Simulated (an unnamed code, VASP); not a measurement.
## ZrO2 (Pca2_1): VASP beside the unnamed code

One calculation is typed for both programs; each brings its own data sets. How far apart do they land? The cell is taken from a series of runs on this material, whose earlier steps may have relaxed, scaled, displaced or heated it; both programs get it as it stands.

Calculated with the unnamed code; plane waves, with VASP 6.6.1 beside it; PBE0.

## (1) Set-up

The cell holds 48 atoms: 16 Zr and 32 O. Cell: a = 8.880 Å, b = 8.880 Å, c = 8.880 Å, α = 107.4°, β = 110.7°, γ = 110.4°.

## (2) VASP: single point, PBE0

A single point takes one fixed geometry, so differences don't come from the geometry; what else differs is listed under the comparison.

Lines of VASP's logs that name or quote its potential files are left out.

The run reads the wave functions of an earlier VASP run, which isn't shown here.

File INCAR:

```
SYSTEM = ZrO2
PREC = Accurate
ENCUT = 520
EDIFF = 1E-06
NELM = 100
ISMEAR = 0
SIGMA = 0.01
LREAL = Auto
ALGO = Normal
LHFCALC = .TRUE.
AEXX = 0.25
GGA = PE
LASPH = .TRUE.
NBANDS = 225
PRECFOCK = Fast
LORBIT = 11
LWAVE = .FALSE.
LCHARG = .FALSE.
ISIF = 2
```

File POSCAR:

```
ZrO2
1.0
   -5.2568723200      5.0500748000      5.0705547100
    5.2568723200     -5.0500748000      5.0705547100
    5.2568723200      5.0500748000     -5.0705547100
Zr O
16 32
Direct
    0.2423798863      0.3911178864      0.8825179479
    0.2423798863      0.8911178864      0.3825179479
    0.7423798863      0.3911178864      0.3825179479
    0.7423798863      0.8911178864      0.8825179479
    0.0085999384      0.1411178864      0.3987380000
    0.0085999384      0.6411178864      0.8987380000
    0.5085999384      0.1411178864      0.8987380000
    0.5085999384      0.6411178864      0.3987380000
    0.2585999384      0.1098619384      0.1174820521
    0.2585999384      0.6098619384      0.6174820521
    0.7585999384      0.1098619384      0.6174820521
    0.7585999384      0.6098619384      0.1174820521
    0.4923798863      0.3598619384      0.6012620000
    0.4923798863      0.8598619384      0.1012620000
    0.9923798863      0.3598619384      0.1012620000
    0.9923798863      0.8598619384      0.6012620000
    0.4824668606      0.3646308822      0.3465766538
    0.4824668606      0.8646308822      0.8465766538
    0.9824668606      0.3646308822      0.8465766538
    0.9824668606      0.8646308822      0.3465766538
    0.2692625822      0.4842601401      0.1490231362
    0.2692625822      0.9842601401      0.6490231362
    0.7692625822      0.4842601401      0.6490231362
    0.7692625822      0.9842601401      0.1490231362
    0.3352370040      0.2342601401      0.9649975579
    0.3352370040      0.7342601401      0.4649975579
    0.8352370040      0.2342601401      0.4649975579
    0.8352370040      0.7342601401      0.9649975579
    0.0180542285      0.1146308822      0.6321640216
    0.0180542285      0.6146308822      0.1321640216
    0.5180542285      0.1146308822      0.1321640216
    0.5180542285      0.6146308822      0.6321640216
    0.0192625822      0.1202394460      0.0350024421
    0.0192625822      0.6202394460      0.5350024421
    0.5192625822      0.1202394460      0.5350024421
    0.5192625822      0.6202394460      0.0350024421
    0.2680542285      0.3858902068      0.6534233462
    0.2680542285      0.8858902068      0.1534233462
    0.7680542285      0.3858902068      0.1534233462
    0.7680542285      0.8858902068      0.6534233462
    0.0852370040      0.3702394460      0.3509768638
    0.0852370040      0.8702394460      0.8509768638
    0.5852370040      0.3702394460      0.8509768638
    0.5852370040      0.8702394460      0.3509768638
    0.2324668606      0.1358902068      0.3678359784
    0.2324668606      0.6358902068      0.8678359784
    0.7324668606      0.1358902068      0.8678359784
    0.7324668606      0.6358902068      0.3678359784
```

File KPOINTS:

```
Automatic mesh
0
Gamma
1 1 1
0 0 0
```

Potentials, in the order of the species: Zr_sv and O (PBE family, release 64).

Started as:

```sh
$ export OMP_NUM_THREADS=3
$ mpirun -np 1 vasp_gam
```

Numbers of over 12 decimals in the logs are rounded to 6 here.

The log of the run:

```text
[banner, memory and clock lines left out]
running    1 mpi-ranks, on    1 nodes
[...]
Offloading initialized ...    1 GPUs detected
[...]
LDA part: xc-table for (Slater+PW92), standard interpolation
 found WAVECAR, reading the header
 POSCAR, INCAR and KPOINTS ok, starting setup
[...]
reading WAVECAR
 the WAVECAR file was read successfully
 initial charge from wavefunction
 entering main loop
       N       E                     dE             d eps       ncg     rms          rms(c)
DAV:   1    -0.592372538215E+03   -0.59237E+03   -0.14409E+01   492   0.103E+01    0.105E+01
DAV:   2    -0.592390106490E+03   -0.17568E-01   -0.86511E-01   492   0.282E+00    0.727E+00
DAV:   3    -0.592244091339E+03    0.14602E+00   -0.38514E-01   540   0.170E+00    0.361E+00
DAV:   4    -0.592239729842E+03    0.43615E-02   -0.96846E-02   548   0.681E-01    0.177E+00
[...]
DAV:  13    -0.592232994397E+03   -0.18274E-05   -0.48269E-07   291   0.201E-03    0.778E-03
DAV:  14    -0.592232995484E+03   -0.10874E-05   -0.27058E-07   276   0.133E-03    0.458E-03
DAV:  15    -0.592232996129E+03   -0.64522E-06   -0.15672E-07   275   0.951E-04
   1 F= -.59223300E+03 E0= -.59223300E+03  d E =-.551090E-64
```

Parts of OUTCAR (step 2):

```text
  Total        5.5858608      2.5721545      5.0107253      0.0000000      0.0000000      0.0000000
  in kB       16.6211087      7.6536205     14.9097539      0.0000000      0.0000000      0.0000000
  external PRESSURE =      13.0614944 kB  Pullay stress =       0.0000000 kB

 POSITION                                       TOTAL-FORCE (eV/Angst)
 -----------------------------------------------------------------------------------
      5.42118      3.70564     -1.26267        -0.004273     -0.017773     -0.003504
      5.42118     -1.34443      3.80788        -0.004273     -0.017773     -0.003504
      0.16431      3.70564      3.80788        -0.004273     -0.017773     -0.003504
      5.42118      3.70564      3.80788        -0.004273     -0.017773     -0.003504
      2.79274      1.34443     -1.26267        -0.004273      0.017773     -0.003504
      8.04962      1.34443     -1.26267        -0.004273      0.017773     -0.003504
      2.79274      6.39451     -1.26267        -0.004273      0.017773     -0.003504
      2.79274      1.34443      3.80788        -0.004273      0.017773     -0.003504
     -0.16431      1.34443      1.27261         0.004273      0.017773     -0.003504
      5.09256      1.34443      1.27261         0.004273      0.017773     -0.003504
     -0.16431      6.39451      1.27261         0.004273      0.017773     -0.003504
     -0.16431      1.34443      6.34316         0.004273      0.017773     -0.003504
      2.46413      3.70564      1.27261         0.004273     -0.017773     -0.003504
      2.46413     -1.34443      6.34316         0.004273     -0.017773     -0.003504
[...]
-----------------------------------------------------------------------------------
    total drift:                                0.000184     -0.000099     -0.019017

  FREE ENERGIE OF THE ION-ELECTRON SYSTEM (eV)
  ---------------------------------------------------
  free  energy   TOTEN  =      -592.2329961293 eV

  energy  without entropy=     -592.2329961293  energy(sigma->0) =     -592.23299613

[... 3 further parts left out ...]
[key lines of the parts left out:]
E-fermi :   5.1093
```

The run ends at a pressure of 1.31 GPa, with forces up to 0.029 eV/Å.

(Part 1 of 2 ends here.)

[Lines on the potential files, build, host, timing and source positions are cut from VASP's logs without a mark.]

[Logs are printed without paths, hosts, clocks, repeated set-up lines and the standing remarks that a program may print on its own settings, such as how far it seeks lower states.]

[Hosts, paths, dates, database ids (printed as entryN), source tags and the programs' standing remarks are cut or masked in the printed files.]

[VASP runs that did not converge can be left out without a line of their own.]
